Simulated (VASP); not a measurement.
# GePd (Pnma) in VASP: single point with r2SCAN

Aim: the single point of GePd with r2SCAN.

Program: VASP 6.6.1. These are calculated values, not measurements. Logs are shortened: lines on timing, memory, paths and dates and some standing lists are left out, and cuts for length are marked.

## Step 1: The cell of the first run

The structure is orthorhombic, space group Pnma (No. 62). Conventional cell: a = 5.740 Å, b = 3.504 Å, c = 6.223 Å, α = 90.00°, β = 90.00°, γ = 90.00°. Ge (site symmetry m) has 6 Pd at 2.48 to 2.62 Å and 2 Ge at 2.90 Å within 3.3 Å. Pd (site symmetry m) has 6 Ge at 2.48 to 2.62 Å and 4 Pd at 2.94 to 2.97 Å within 3.3 Å.

## Step 2: Single point, r2SCAN (15.65 Å³/atom)

File POSCAR:

```
GePd
1.0
    5.7404914222      0.0000000000      0.0000000000
    0.0000000000      3.5042872635      0.0000000000
    0.0000000000      0.0000000000      6.2233211536
Ge Pd
4 4
Direct
    0.8167131668      0.7500000000      0.5766025698
    0.1832868332      0.2500000000      0.4233974302
    0.6832868332      0.2500000000      0.0766025698
    0.3167131668      0.7500000000      0.9233974302
    0.9953926360      0.7500000000      0.1896839653
    0.0046073640      0.2500000000      0.8103160347
    0.5046073640      0.2500000000      0.6896839653
    0.4953926360      0.7500000000      0.3103160347
```

File INCAR.step1:

```
SYSTEM = GePd
ALGO = Normal
EDIFF = 1E-4
ENCUT = 520
GGA = PE
ISMEAR = 0
KPAR = 4
LASPH = .True.
LCHARG = .False.
LREAL = .False.
LWAVE = .True.
NBANDS = 58
NELM = 100
PREC = Accurate
SIGMA = 0.1
```

File INCAR.step2:

```
SYSTEM = GePd
ALGO = Normal
EDIFF = 1E-6
ENCUT = 520
ISIF = 2
ISMEAR = 0
ISTART = 1
KPAR = 4
LASPH = .True.
LCHARG = .True.
LMIXTAU = .True.
LREAL = .False.
LVHAR = .True.
LWAVE = .False.
METAGGA = R2SCAN
NBANDS = 58
NELM = 100
PREC = Accurate
SIGMA = 0.1
```

File KPOINTS:

```
k-points
0
Gamma
  6 10 6
  0 0 0
```

Potentials or basis: VASP PAW PBE potentials, release 64 (Ge_d, Pd).

Launch:

```sh
cat potpaw_PBE.64/Ge_d/POTCAR potpaw_PBE.64/Pd/POTCAR > POTCAR
cp INCAR.step1 INCAR
mpirun -np 4 vasp_std > vasp.out
cp INCAR.step2 INCAR
mpirun -np 4 vasp_std > vasp.out
```

OUTCAR:

```text
SYSTEM = GePd
   EDIFF = 1E-6
   ENCUT = 520
   ISIF = 2
   ISMEAR = 0
   ISTART = 1
   LASPH = .True.
   LREAL = .False.
   METAGGA = R2SCAN
   NELM = 100
   PREC = Accurate

 ion  position               nearest neighbor table
   1  0.817  0.750  0.577-   8 2.48   6 2.52   6 2.52   7 2.60   7 2.60   5 2.62   2 2.90   2 2.90

   2  0.183  0.250  0.423-   7 2.48   5 2.52   5 2.52   8 2.60   8 2.60   6 2.62   1 2.90   1 2.90

   3  0.683  0.250  0.077-   6 2.48   8 2.52   8 2.52   5 2.60   5 2.60   7 2.62   4 2.90   4 2.90

   4  0.317  0.750  0.923-   5 2.48   7 2.52   7 2.52   6 2.60   6 2.60   8 2.62   3 2.90   3 2.90

   5  0.995  0.750  0.190-   4 2.48   2 2.52   2 2.52   3 2.60   3 2.60   1 2.62   6 2.94   6 2.94
                             8 2.97   8 2.97
   6  0.005  0.250  0.810-   3 2.48   1 2.52   1 2.52   4 2.60   4 2.60   2 2.62   5 2.94   5 2.94
                             7 2.97   7 2.97
   7  0.505  0.250  0.690-   2 2.48   4 2.52   4 2.52   1 2.60   1 2.60   3 2.62   8 2.94   8 2.94
                             6 2.97   6 2.97
   8  0.495  0.750  0.310-   1 2.48   3 2.52   3 2.52   2 2.60   2 2.60   4 2.62   7 2.94   7 2.94
                             5 2.97   5 2.97

  LATTYP: Found a simple orthorhombic cell.
 ALAT       =     3.5042872635
 B/A-ratio  =     1.6381338031
 C/A-ratio  =     1.7759163806

  Lattice vectors:

 A1 = (   0.0000000000,  -3.5042872635,   0.0000000000)
 A2 = (   5.7404914222,   0.0000000000,   0.0000000000)
 A3 = (   0.0000000000,   0.0000000000,   6.2233211536)

Analysis of symmetry for initial positions (statically):
=====================================================================
 Subroutine PRICEL returns:
 Original cell was already a primitive cell.

 Routine SETGRP: Setting up the symmetry group for a
 simple orthorhombic supercell.

 Subroutine GETGRP returns: Found  8 space group operations
 (whereof  2 operations were pure point group operations)
 out of a pool of  8 trial point group operations.

The static configuration has the point symmetry S_2 .
 The point group associated with its full space group is D_2h.

Analysis of symmetry for dynamics (positions and initial velocities):
=====================================================================
 Subroutine PRICEL returns:
 Original cell was already a primitive cell.

 Routine SETGRP: Setting up the symmetry group for a
 simple orthorhombic supercell.

 Subroutine GETGRP returns: Found  8 space group operations
 (whereof  2 operations were pure point group operations)
 out of a pool of  8 trial point group operations.

The dynamic configuration has the point symmetry S_2 .
 The point group associated with its full space group is D_2h.

 Subroutine INISYM returns: Found  8 space group operations
 (whereof  2 operations are pure point group operations),
 and found     1 'primitive' translations

----------------------------------------------------------------------------------------

                                     Primitive cell

  volume of cell :     125.1904

  direct lattice vectors                    reciprocal lattice vectors
     5.740491422  0.000000000  0.000000000     0.174201114  0.000000000  0.000000000
     0.000000000  3.504287264  0.000000000     0.000000000  0.285364733  0.000000000
     0.000000000  0.000000000  6.223321154     0.000000000  0.000000000  0.160685906

  length of vectors
     5.740491422  3.504287264  6.223321154     0.174201114  0.285364733  0.160685906

  position of ions in fractional coordinates (direct lattice)
     0.816713167  0.750000000  0.576602570
     0.183286833  0.250000000  0.423397430
     0.683286833  0.250000000  0.076602570
     0.316713167  0.750000000  0.923397430
     0.995392636  0.750000000  0.189683965
     0.004607364  0.250000000  0.810316035
     0.504607364  0.250000000  0.689683965
     0.495392636  0.750000000  0.310316035

  ion indices of the primitive-cell ions
   primitive index   ion index
                 1           1
                 2           2
                 3           3
                 4           4
                 5           5
                 6           6
                 7           7
                 8           8

----------------------------------------------------------------------------------------

 KPOINTS: k-points

Automatic generation of k-mesh.
 Grid dimensions read from file:
 generate k-points for:    6   10    6

 Generating k-lattice:

  Cartesian coordinates                     Fractional coordinates (reciprocal lattice)
     0.029033519  0.000000000  0.000000000     0.166666667  0.000000000  0.000000000
     0.000000000  0.028536473  0.000000000     0.000000000  0.100000000  0.000000000
     0.000000000  0.000000000  0.026780984     0.000000000  0.000000000  0.166666667

  Length of vectors
     0.029033519  0.028536473  0.026780984

  Shift w.r.t. Gamma in fractional coordinates (k-lattice)
     0.000000000  0.000000000  0.000000000

 Subroutine IBZKPT returns following result:
 ===========================================

 Found     96 irreducible k-points:

 Following reciprocal coordinates:
            Coordinates               Weight
  0.000000  0.000000  0.000000      1.000000
  0.166667  0.000000  0.000000      2.000000
  0.333333  0.000000  0.000000      2.000000
  0.500000  0.000000  0.000000      1.000000
  0.000000  0.100000  0.000000      2.000000
  0.166667  0.100000  0.000000      4.000000
[... 16 lines left out ...]
  0.333333  0.500000  0.000000      2.000000
  0.500000  0.500000  0.000000      1.000000
 [... further k-points ...]
   k-points           NKPTS =     96   k-points in BZ     NKDIM =     96   number of bands    NBANDS=     58
   number of dos      NEDOS =    301   number of ions     NIONS =      8
   total plane-waves  NPLWV =  64512
   dimension x,y,z NGX =    48 NGY =   28 NGZ =   48
   dimension x,y,z NGXF=    96 NGYF=   56 NGZF=   96
   ions per type =               4   4
   NGX,Y,Z   is equivalent  to a cutoff of  13.90, 13.28, 12.82 a.u.
   NGXF,Y,Z  is equivalent  to a cutoff of  27.80, 26.57, 25.64 a.u.
 SYSTEM =  GePd
   PREC   = accura    normal or accurate (medium, high low for compatibility)
   ISTART =      1    job   : 0-new  1-cont  2-samecut
   ICHARG =      0    charge: 1-file 2-atom 10-const
   ISPIN  =      1    spin polarized calculation?
   LNONCOLLINEAR =      F non collinear calculations
   LSORBIT =      F    spin-orbit coupling
   LASPH  =      T    aspherical Exc in radial PAW
   ENCUT  =  520.0 eV  38.22 Ry    6.18 a.u.  10.67  6.52 11.57*2*pi/ulx,y,z
   NELM   =    100;   NELMIN=  2; NELMDL=  0     # of ELM steps
   EDIFF  = 0.1E-05   stopping-criterion for ELM
   LREAL  =      F    real-space projection
[... 7 lines left out ...]
   TEBEG  =    0.0;   TEEND  =   0.0 temperature during run
   PSTRESS=    0.0 pullay stress
   NELECT =      96.0000    total number of electrons
   NUPDOWN=      -1.0000    fix difference up-down
   EMIN   =  10.00;   EMAX   =-10.00  energy-range for DOS
   EFERMI =   0.00;   METHOD = LEGACY
   ISMEAR =     0;   SIGMA  =   0.10  broadening in eV -4-tet -1-fermi 0-gaus
   EFERMI_NEDOS =   21; number of points for ismear=-14 and -15
   IALGO  =     38    algorithm
   IMIX   =      4    mixing-type and parameters
     AMIX     =   0.40;   BMIX     =  1.00
     AMIX_MAG =   1.60;   BMIX_MAG =  1.00
  volume/ion in A,a.u.               =      15.65       105.60
  Fermi-wavevector in a.u.,A,eV,Ry     =   1.498448  2.831655 30.549779  2.245345
  Thomas-Fermi vector in A             =   2.610205
   LORBIT       =      0    0 simple, 1 ext, 2 COOP (PROOUT), +10 PAW based schemes
   METAGGA = R2SCAN    functional components
   LHFCALC =     F    Hartree Fock is set to
   AEXX    =    0.0000 exact exchange contribution
   IVDW    =     0    specifies the selected vdW correction
   LEPSILON=     F    determine dielectric tensor
   LRPA    =     F    only Hartree local field effects (RPA)
 non-spin polarized calculation
 Gauss-broadening in eV      SIGMA  =   0.10
  energy-cutoff  :      520.00
  volume of cell :      125.19
 maximum number of plane-waves:      3399
 NGX is ok and might be reduce to    48
   NGX = 21   NGY = 13   NGZ = 23

 number of electron      95.9999970 magnetization

 Free energy of the ion-electron system (eV)
  ---------------------------------------------------
  ext. energy  EPLUGINS =         0.00000000
  ---------------------------------------------------
  free energy    TOTEN  =      -150.66874934 eV

  energy without entropy =     -150.66036127  energy(sigma->0) =     -150.66455531

 E-fermi :   9.3801     XC(G=0): -13.5781

 val. band max:        9.3466578163   @ k =   0.0000   0.1000   0.3333
 cond. band min:       9.3812763231   @ k =   0.1667   0.3000   0.0000
 fundamental gap:      0.0346185068
 Fermi energy:         9.3800884757

 k-point     1 :       0.0000    0.0000    0.0000
  band No.  band energies     occupation
      1     -16.3859      2.00000
      2     -16.3820      2.00000
      3     -16.3674      2.00000
      4     -16.3630      2.00000
      5     -16.3370      2.00000
      6     -16.3302      2.00000
[... 50 lines left out ...]
     57      15.8833      0.00000
     58      16.1195      0.00000

 k-point     2 :       0.1667    0.0000    0.0000
  band No.  band energies     occupation
      1     -16.3855      2.00000
      2     -16.3821      2.00000
      3     -16.3668      2.00000
      4     -16.3629      2.00000
      5     -16.3368      2.00000
      6     -16.3299      2.00000
[... 50 lines left out ...]
     57      15.5520      0.00000
     58      16.4720      0.00000

 k-point     3 :       0.3333    0.0000    0.0000
  band No.  band energies     occupation
      1     -16.3844      2.00000
      2     -16.3825      2.00000
      3     -16.3653      2.00000
      4     -16.3630      2.00000
      5     -16.3356      2.00000
      6     -16.3297      2.00000
[... 1216 lines left out ...]
      3     -16.3667      2.00000
      4     -16.3667      2.00000
      5     -16.3377      2.00000
      6     -16.3377      2.00000
[... 50 lines left out ...]
     57      16.5709      0.00000
     58      16.5767      0.00000

 k-point    24 :       0.5000    0.5000    0.0000
  band No.  band energies     occupation
      1     -16.3673      2.00000
      2     -16.3673      2.00000
      3     -16.3673      2.00000
      4     -16.3673      2.00000
      5     -16.3349      2.00000
      6     -16.3349      2.00000
[... 50 lines left out ...]
     57      16.5205      0.00000
     58      16.5205      0.00000

 [... further k-points ...]
[... 5 lines left out ...]
  --------------------------------------------------------------------------------------
  -------------------------------------------------------------------------------------
  Total        3.7409163      3.6836583      3.6866155      0.0000000      0.0000000      0.0000000
  in kB       47.8759698     47.1431872     47.1810320      0.0000000      0.0000000      0.0000000
  external PRESSURE =      47.4000630 kB  Pullay stress =       0.0000000 kB

 VOLUME and BASIS-vectors are now :
 -----------------------------------------------------------------------------
  energy-cutoff  :      520.00
  volume of cell :      125.19
      direct lattice vectors                 reciprocal lattice vectors
     5.740491422  0.000000000  0.000000000     0.174201114  0.000000000  0.000000000
     0.000000000  3.504287264  0.000000000     0.000000000  0.285364733  0.000000000
     0.000000000  0.000000000  6.223321154     0.000000000  0.000000000  0.160685906

 POSITION                                       TOTAL-FORCE (eV/Angst)
 -----------------------------------------------------------------------------------
      4.68833      2.62822      3.58838         0.004074      0.000000     -0.004697
      1.05216      0.87607      2.63494        -0.004074     -0.000000      0.004697
      3.92240      0.87607      0.47672        -0.004074     -0.000000     -0.004697
      1.81809      2.62822      5.74660         0.004074      0.000000      0.004697
      5.71404      2.62822      1.18046        -0.006827     -0.000000      0.003266
      0.02645      0.87607      5.04286         0.006827     -0.000000     -0.003266
      2.89669      0.87607      4.29212         0.006827     -0.000000      0.003266
      2.84380      2.62822      1.93120        -0.006827      0.000000     -0.003266
 -----------------------------------------------------------------------------------
    total drift:                                0.000000      0.000000     -0.000000

  FREE ENERGIE OF THE ION-ELECTRON SYSTEM (eV)
  ---------------------------------------------------
  free  energy   TOTEN  =      -150.6687493412 eV

  energy  without entropy=     -150.6603612741  energy(sigma->0) =     -150.66455531
```

It took 8.2 min on 4 MPI ranks of Intel Xeon Platinum 8259CL at 2.50GHz (Skylake/Cascade Lake), shared host; peak memory 0.63 GiB.

What came out:

| Item | Value |
| --- | --- |
| Free energy | -150.6687 eV |
| Pressure | 4.7 GPa |
| Largest force | 0.008 eV/Å |
| Band gap on the k mesh | zero (bands 48 and 49 overlap by 1.90 eV) |

Forces in eV/Å, atoms in the order of the input:
```
Ge   0.004  0.000 -0.005
Ge  -0.004  0.000  0.005
Ge  -0.004  0.000 -0.005
Ge   0.004  0.000  0.005
Pd  -0.007  0.000  0.003
Pd   0.007  0.000 -0.003
Pd   0.007  0.000  0.003
Pd  -0.007  0.000 -0.003
```

Caveat: the cell stands under pressure; the PAW data sets were made with another functional, which shifts forces and pressure a little.

The gap in the log of VASP goes by the Fermi energy; the results here count the filled bands.